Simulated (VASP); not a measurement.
# VW (Cmmm) in VASP: a series of runs

Runs on VW. Level: PBEsol. Tasks: single point.

Program: VASP 6.6.1. These are calculated values, not measurements. Logs are shortened: lines on timing, memory, paths and dates and some standing lists are left out, and cuts for length are marked.

**1. The cell of the first run**

It takes space group Cmmm (No. 65, orthorhombic). The conventional cell has a = 3.090 Å, b = 4.439 Å, c = 4.271 Å, α = 90.00°, β = 90.00°, γ = 90.00°. Within 3.5 Å of V (site symmetry mmm) lie 8 W at 2.64 to 3.08 Å and 6 V at 2.70 to 3.09 Å. W (site symmetry mmm) has 8 V at 2.64 to 3.08 Å and 6 W at 2.70 to 3.09 Å within 3.5 Å.

**2. Single point, PBEsol, collinear spin**

INCAR

```
ALGO = Normal
EDIFF = 1E-7
ENCUT = 520
GGA = PS
ISIF = 2
ISMEAR = -1
ISPIN = 2
LASPH = True
LCHARG = False
LMAXMIX = 4
LORBIT = 11
LREAL = False
LWAVE = False
MAGMOM = 0.15 0.15
NBANDS = 24
NELM = 150
NUPDOWN = 0.3
PREC = Accurate
SIGMA = 0.03
```

KPOINTS

```
k-points
0
Gamma
  11 11 7
```

POSCAR

```
VW
1.0
    1.5450453300     -2.2194217362      0.0000000000
    1.5450453300      2.2194217362      0.0000000000
    0.0000000000      0.0000000000      4.2714039101
V W
1 1
Direct
    0.0000000000      0.0000000000      0.0000000000
    0.5000000000      0.5000000000      0.5000000000
```

Potentials or basis: VASP PAW PBE potentials, release 64 (V_sv, W_sv).

Run with:

```
cat potpaw_PBE.64/V_sv/POTCAR potpaw_PBE.64/W_sv/POTCAR > POTCAR
mpirun -np 1 vasp_std > vasp.out
```

OUTCAR:

```text
EDIFF = 1E-7
   ENCUT = 520
   GGA = PS
   ISIF = 2
   ISMEAR = -1
   ISPIN = 2
   LASPH = True
   LORBIT = 11
   LREAL = False
   NELM = 150
   NUPDOWN = 0.3
   PREC = Accurate

 ion  position               nearest neighbor table
   1  0.000  0.000  0.000-   2 2.64   2 2.64   2 2.64   2 2.64   2 3.08   2 3.08   2 3.08   2 3.08

   2  0.500  0.500  0.500-   1 2.64   1 2.64   1 2.64   1 2.64   1 3.08   1 3.08   1 3.08   1 3.08

  LATTYP: Found a base centered orthorhombic cell.
 ALAT       =     3.0900906600
 B/A-ratio  =     1.4364767772
 C/A-ratio  =     1.3822908063

  Lattice vectors:

 A1 = (   1.5450453300,  -2.2194217362,   0.0000000000)
 A2 = (   1.5450453300,   2.2194217362,   0.0000000000)
 A3 = (   0.0000000000,   0.0000000000,   4.2714039101)

Analysis of symmetry for initial positions (statically):
=====================================================================
 Subroutine PRICEL returns:
 Original cell was already a primitive cell.

 Routine SETGRP: Setting up the symmetry group for a
 base centered orthorhombic supercell.

 Subroutine GETGRP returns: Found  8 space group operations
 (whereof  8 operations were pure point group operations)
 out of a pool of  8 trial point group operations.

The static configuration has the point symmetry D_2h.

Analysis of symmetry for dynamics (positions and initial velocities):
=====================================================================
 Subroutine PRICEL returns:
 Original cell was already a primitive cell.

 Routine SETGRP: Setting up the symmetry group for a
 base centered orthorhombic supercell.

 Subroutine GETGRP returns: Found  8 space group operations
 (whereof  8 operations were pure point group operations)
 out of a pool of  8 trial point group operations.

The dynamic configuration has the point symmetry D_2h.

Analysis of structural, dynamic, and magnetic symmetry:
=====================================================================
 Subroutine PRICEL returns:
 Original cell was already a primitive cell.

 Routine SETGRP: Setting up the symmetry group for a
 base centered orthorhombic supercell.

 Subroutine GETGRP returns: Found  8 space group operations
 (whereof  8 operations were pure point group operations)
 out of a pool of  8 trial point group operations.

The overall configuration has the point symmetry D_2h.

 Subroutine INISYM returns: Found  8 space group operations
 (whereof  8 operations are pure point group operations),
 and found     1 'primitive' translations
[... 109 lines left out ...]
   EFERMI =   0.00;   METHOD = LEGACY
   ISMEAR =    -1;   SIGMA  =   0.03  broadening in eV -4-tet -1-fermi 0-gaus
   EFERMI_NEDOS =   21; number of points for ismear=-14 and -15
   IALGO  =     38    algorithm
   IMIX   =      4    mixing-type and parameters
     AMIX     =   0.40;   BMIX     =  1.00
     AMIX_MAG =   1.60;   BMIX_MAG =  1.00
  volume/ion in A,a.u.               =      14.65        98.84
  Fermi-wavevector in a.u.,A,eV,Ry     =   1.593195  3.010701 34.535251  2.538269
  Thomas-Fermi vector in A             =   2.691462
   LORBIT       =     11    0 simple, 1 ext, 2 COOP (PROOUT), +10 PAW based schemes
   GGA     = PS    functional components
   LHFCALC =     F    Hartree Fock is set to
   AEXX    =    0.0000 exact exchange contribution
   IVDW    =     0    specifies the selected vdW correction
   LEPSILON=     F    determine dielectric tensor
   LRPA    =     F    only Hartree local field effects (RPA)
 spin polarized calculation
  energy-cutoff  :      520.00
  volume of cell :       29.29
 maximum number of plane-waves:       805
   NGX = 11   NGY = 11   NGZ = 15

 number of electron      26.9999981 magnetization       0.2999999

 Free energy of the ion-electron system (eV)
  ---------------------------------------------------
  ext. energy  EPLUGINS =         0.00000000
  ---------------------------------------------------
  free energy    TOTEN  =       -23.55640751 eV

  energy without entropy =      -23.55107652  energy(sigma->0) =      -23.55374201

 E-fermi :  10.0708     XC(G=0): -13.4354

 val. band max:       10.2782830832   @ k =   0.2727   0.1818   0.0000
 cond. band min:      10.0717387530   @ k =   0.0000   0.0000   0.2857
 fundamental gap:     -0.2065443302
 Fermi energy:        10.2980819289

 spin component 1

 k-point     1 :       0.0000    0.0000    0.0000
  band No.  band energies     occupation
      1     -63.1617      1.00000
      2     -53.4473      1.00000
      3     -27.9897      1.00000
      4     -27.3135      1.00000
      5     -27.0956      1.00000
      6     -26.8449      1.00000
[... 637 lines left out ...]
     23      26.0798      0.00000
     24      27.6427      0.00000

 [... further k-points ...]

 spin component 2

 k-point     1 :       0.0000    0.0000    0.0000
  band No.  band energies     occupation
      1     -63.1512      1.00000
      2     -53.2567      1.00000
      3     -27.9082      1.00000
      4     -27.1792      1.00000
      5     -26.8922      1.00000
      6     -26.7704      1.00000
[... 637 lines left out ...]
     23      26.1678      0.00000
     24      27.7249      0.00000

 [... further k-points ...]
[... 5 lines left out ...]
  --------------------------------------------------------------------------------------
  -------------------------------------------------------------------------------------
  Total       -0.9095100     -0.9010651     -0.7364900     -0.0000000      0.0000000      0.0000000
  in kB      -49.7435033    -49.2816280    -40.2805826     -0.0000000      0.0000000      0.0000000
  external PRESSURE =     -46.4352380 kB  Pullay stress =       0.0000000 kB

 VOLUME and BASIS-vectors are now :
 -----------------------------------------------------------------------------
  energy-cutoff  :      520.00
  volume of cell :       29.29
      direct lattice vectors                 reciprocal lattice vectors
     1.545045330 -2.219421736  0.000000000     0.323615101 -0.225283907  0.000000000
     1.545045330  2.219421736  0.000000000     0.323615101  0.225283907  0.000000000
     0.000000000  0.000000000  4.271403910     0.000000000  0.000000000  0.234115064

 POSITION                                       TOTAL-FORCE (eV/Angst)
 -----------------------------------------------------------------------------------
      0.00000      0.00000      0.00000        -0.000000      0.000000      0.000000
      1.54505      0.00000      2.13570         0.000000     -0.000000      0.000000
 -----------------------------------------------------------------------------------
    total drift:                                0.000000      0.000000      0.000000

  FREE ENERGIE OF THE ION-ELECTRON SYSTEM (eV)
  ---------------------------------------------------
  free  energy   TOTEN  =       -23.5564075060 eV

  energy  without entropy=      -23.5510765176  energy(sigma->0) =      -23.55374201

 total charge

# of ion       s       p       d       tot
------------------------------------------
    1        2.318   6.241   3.072  11.631
    2        2.432   6.309   3.427  12.168
--------------------------------------------------
tot          4.750  12.550   6.499  23.799

 magnetization (x)

# of ion       s       p       d       tot
------------------------------------------
    1        0.003   0.013   0.196   0.212
    2        0.000   0.014   0.015   0.028
--------------------------------------------------
tot          0.003   0.027   0.210   0.240
```

Wall time 70 s (1 thread of Intel Xeon 6975P-C (Granite Rapids), shared host); peak memory 0.26 GiB.

Results:

```
Free energy                                           : -23.5564 eV
Pressure                                              : -4.6 GPa
Net moment                                            : 0.30 μB per cell
Site moments                                          : V +0.21; W +0.03 μB
Valence electrons inside the program's atomic spheres : V 11.63; W 12.17
```

Caveat: the cell stands under tension; the PAW data sets were made with another functional, which shifts forces and pressure a little; spin-orbit coupling is left out, which moves the levels of the heavy elements; the total moment is fixed, so each spin has its own Fermi level and the state may be an excited one.

**3. Single point, PBEsol, collinear spin, ferromagnetic start**

INCAR

```
SYSTEM = VW
  ALGO = Normal
  EDIFF = 1E-7
  ENCUT = 520
  GGA = PS
  ISIF = 2
  ISMEAR = -1
  ISPIN = 2
  LASPH = .TRUE.
  LCHARG = .FALSE.
  LMAXMIX = 4
  LORBIT = 11
  LREAL = .FALSE.
  LWAVE = .FALSE.
  MAGMOM = 0.3 0.3
  NBANDS = 24
  NELM = 150
  NUPDOWN = 0.6
  PREC = Accurate
  SIGMA = 0.03
```

KPOINTS

```
k-points
0
G
  11 11 7
  0 0 0
```

POSCAR is that of step 2.

Potentials or basis: VASP PAW PBE potentials, release 64 (V_sv, W_sv).

Run with:

```
cat potpaw_PBE.64/V_sv/POTCAR potpaw_PBE.64/W_sv/POTCAR > POTCAR
mpirun -np 1 vasp_std > vasp.out
```

OUTCAR:

```text
SYSTEM = VW
   EDIFF = 1E-7
   ENCUT = 520
   GGA = PS
   ISIF = 2
   ISMEAR = -1
   ISPIN = 2
   LASPH = .TRUE.
   LORBIT = 11
   LREAL = .FALSE.
   NELM = 150
   NUPDOWN = 0.6
   PREC = Accurate

 ion  position               nearest neighbor table
   1  0.000  0.000  0.000-   2 2.64   2 2.64   2 2.64   2 2.64   2 3.08   2 3.08   2 3.08   2 3.08

   2  0.500  0.500  0.500-   1 2.64   1 2.64   1 2.64   1 2.64   1 3.08   1 3.08   1 3.08   1 3.08

  LATTYP: Found a base centered orthorhombic cell.
 ALAT       =     3.0900906600
 B/A-ratio  =     1.4364767772
 C/A-ratio  =     1.3822908063

  Lattice vectors:

 A1 = (   1.5450453300,  -2.2194217362,   0.0000000000)
 A2 = (   1.5450453300,   2.2194217362,   0.0000000000)
 A3 = (   0.0000000000,   0.0000000000,   4.2714039101)

Analysis of symmetry for initial positions (statically):
=====================================================================
 Subroutine PRICEL returns:
 Original cell was already a primitive cell.

 Routine SETGRP: Setting up the symmetry group for a
 base centered orthorhombic supercell.

[... 840 lines left out ...]
 k-point     1 :       0.0000    0.0000    0.0000
  band No.  band energies     occupation
      1     -63.1405      1.00000
      2     -53.1854      1.00000
      3     -27.8704      1.00000
      4     -27.1340      1.00000
      5     -26.8290      1.00000
      6     -26.7287      1.00000
[... 637 lines left out ...]
     23      26.2109      0.00000
     24      27.7765      0.00000

 [... further k-points ...]
[... 5 lines left out ...]
  --------------------------------------------------------------------------------------
  -------------------------------------------------------------------------------------
  Total       -0.6309125     -0.8049653     -0.5048528     -0.0000000      0.0000000      0.0000000
  in kB      -34.5062708    -44.0256751    -27.6117323     -0.0000000      0.0000000      0.0000000
  external PRESSURE =     -35.3812260 kB  Pullay stress =       0.0000000 kB

 VOLUME and BASIS-vectors are now :
 -----------------------------------------------------------------------------
  energy-cutoff  :      520.00
  volume of cell :       29.29
      direct lattice vectors                 reciprocal lattice vectors
     1.545045330 -2.219421736  0.000000000     0.323615101 -0.225283907  0.000000000
     1.545045330  2.219421736  0.000000000     0.323615101  0.225283907  0.000000000
     0.000000000  0.000000000  4.271403910     0.000000000  0.000000000  0.234115064

 POSITION                                       TOTAL-FORCE (eV/Angst)
 -----------------------------------------------------------------------------------
      0.00000      0.00000      0.00000         0.000000      0.000000      0.000000
      1.54505      0.00000      2.13570        -0.000000      0.000000      0.000000
 -----------------------------------------------------------------------------------
    total drift:                                0.000000      0.000000      0.000000

  FREE ENERGIE OF THE ION-ELECTRON SYSTEM (eV)
  ---------------------------------------------------
  free  energy   TOTEN  =       -23.5003313482 eV

  energy  without entropy=      -23.4948483247  energy(sigma->0) =      -23.49758984

 total charge

# of ion       s       p       d       tot
------------------------------------------
    1        2.318   6.246   3.063  11.628
    2        2.432   6.314   3.420  12.166
--------------------------------------------------
tot          4.751  12.560   6.483  23.793

 magnetization (x)

# of ion       s       p       d       tot
------------------------------------------
    1        0.007   0.028   0.382   0.417
    2       -0.000   0.030   0.029   0.059
--------------------------------------------------
tot          0.006   0.058   0.412   0.476
```

Wall time 73 s (1 thread of Intel Xeon 6975P-C (Granite Rapids), shared host); peak memory 0.27 GiB.

Results:

| Quantity | Value |
| --- | --- |
| Free energy | -23.5003 eV |
| Pressure | -3.5 GPa |
| Net moment | 0.60 μB per cell |
| Site moments | V +0.42; W +0.06 μB |
| Valence electrons inside the program's atomic spheres | V 11.63; W 12.17 |

Stress tensor (GPa, compression positive):
```
-3.45  0.00  0.00
 0.00 -4.40  0.00
 0.00  0.00 -2.76
```

Caveat: the cell stands under tension; the PAW data sets were made with another functional, which shifts forces and pressure a little; spin-orbit coupling is left out, which moves the levels of the heavy elements; the total moment is fixed, so each spin has its own Fermi level and the state may be an excited one.

(Continued in part 2 of 2.)
